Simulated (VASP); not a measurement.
LaAs in VASP 6.6.1, single-point calculation

INCAR

```
PREC = Accurate
NELM = 69
EDIFF = 0.001
IBRION = -1
SIGMA = 0.02
GGA = PE
NSW = 0
NBANDS = 15
LCHARG = .FALSE.
LWAVE = .FALSE.
ISIF = 2
ISMEAR = -1
ENCUT = 520
LASPH = .TRUE.
LREAL = .FALSE.
```

KPOINTS

```
KPOINTS created by Atomic Simulation Environment
0
Gamma
8 8 8
0 0 0
```

POSCAR

```
La As
 1.0000000000000000
     0.0000000000000000    3.2444116169999999    3.1020285085000001
     3.1020285085000001    0.0000000000000000    3.1020285085000001
     3.1020285085000001    3.2444116169999999    0.0000000000000000
 La  As
   1   1
Cartesian
  3.1020285084999997  3.2444116169999999  3.1020285084999997
  0.0000000000000000  0.0000000000000000  0.0000000000000000
```

The recommended PBE PAW datasets give the neutral cell 16 valence electrons.

Command

```
mpirun -np 1 vasp_std
```

Task: How does this run end, and what does it give?

Result: It converged. Results: gap between bands v and c on the k mesh -0.12 eV (bands overlap: a metal); least direct gap on the k mesh 0.18 eV; pressure -2.4 GPa. Band v is the last that the valence electrons fill when counted band by band, and c is the next.

OSZICAR

```
N       E                     dE             d eps       ncg     rms          rms(c)
DAV:   1     0.128995068515E+03    0.12900E+03   -0.61642E+03  1786   0.136E+03
DAV:   2     0.136822307305E+00   -0.12886E+03   -0.11912E+03  2222   0.203E+02
DAV:   3    -0.120561669754E+02   -0.12193E+02   -0.11815E+02  2537   0.952E+01
DAV:   4    -0.128457342106E+02   -0.78957E+00   -0.78804E+00  3191   0.167E+01
DAV:   5    -0.128727930902E+02   -0.27059E-01   -0.27054E-01  2250   0.267E+00    0.323E+00
DAV:   6    -0.126391772040E+02    0.23362E+00   -0.88759E-01  3060   0.422E+00    0.191E+00
DAV:   7    -0.126390105265E+02    0.16668E-03   -0.98053E-02  2895   0.199E+00    0.918E-01
DAV:   8    -0.126487391817E+02   -0.97287E-02   -0.28806E-02  2851   0.163E+00    0.227E-01
DAV:   9    -0.126488648285E+02   -0.12565E-03   -0.34200E-03  2796   0.765E-01
   1 F= -.12648865E+02 E0= -.12648754E+02  d E =-.221449E-03
```

Standard output (part)

```
POSCAR found type information on POSCAR LaAs
 POSCAR found :  2 types and       2 ions
 LDA part: xc-table for (Slater+PW92), standard interpolation
 POSCAR, INCAR and KPOINTS ok, starting setup
 WAVECAR not read
 entering main loop
```

On sound settings PBE gives a gap of -0.12 eV on its mesh and a pressure of -2.7 GPa for the intended cell.

Timing: the VASP run behind this (2 atoms in its input) took 33 s of wall time on one MPI rank of Intel Xeon Platinum 8488C. The host was shared, so the time is rough.
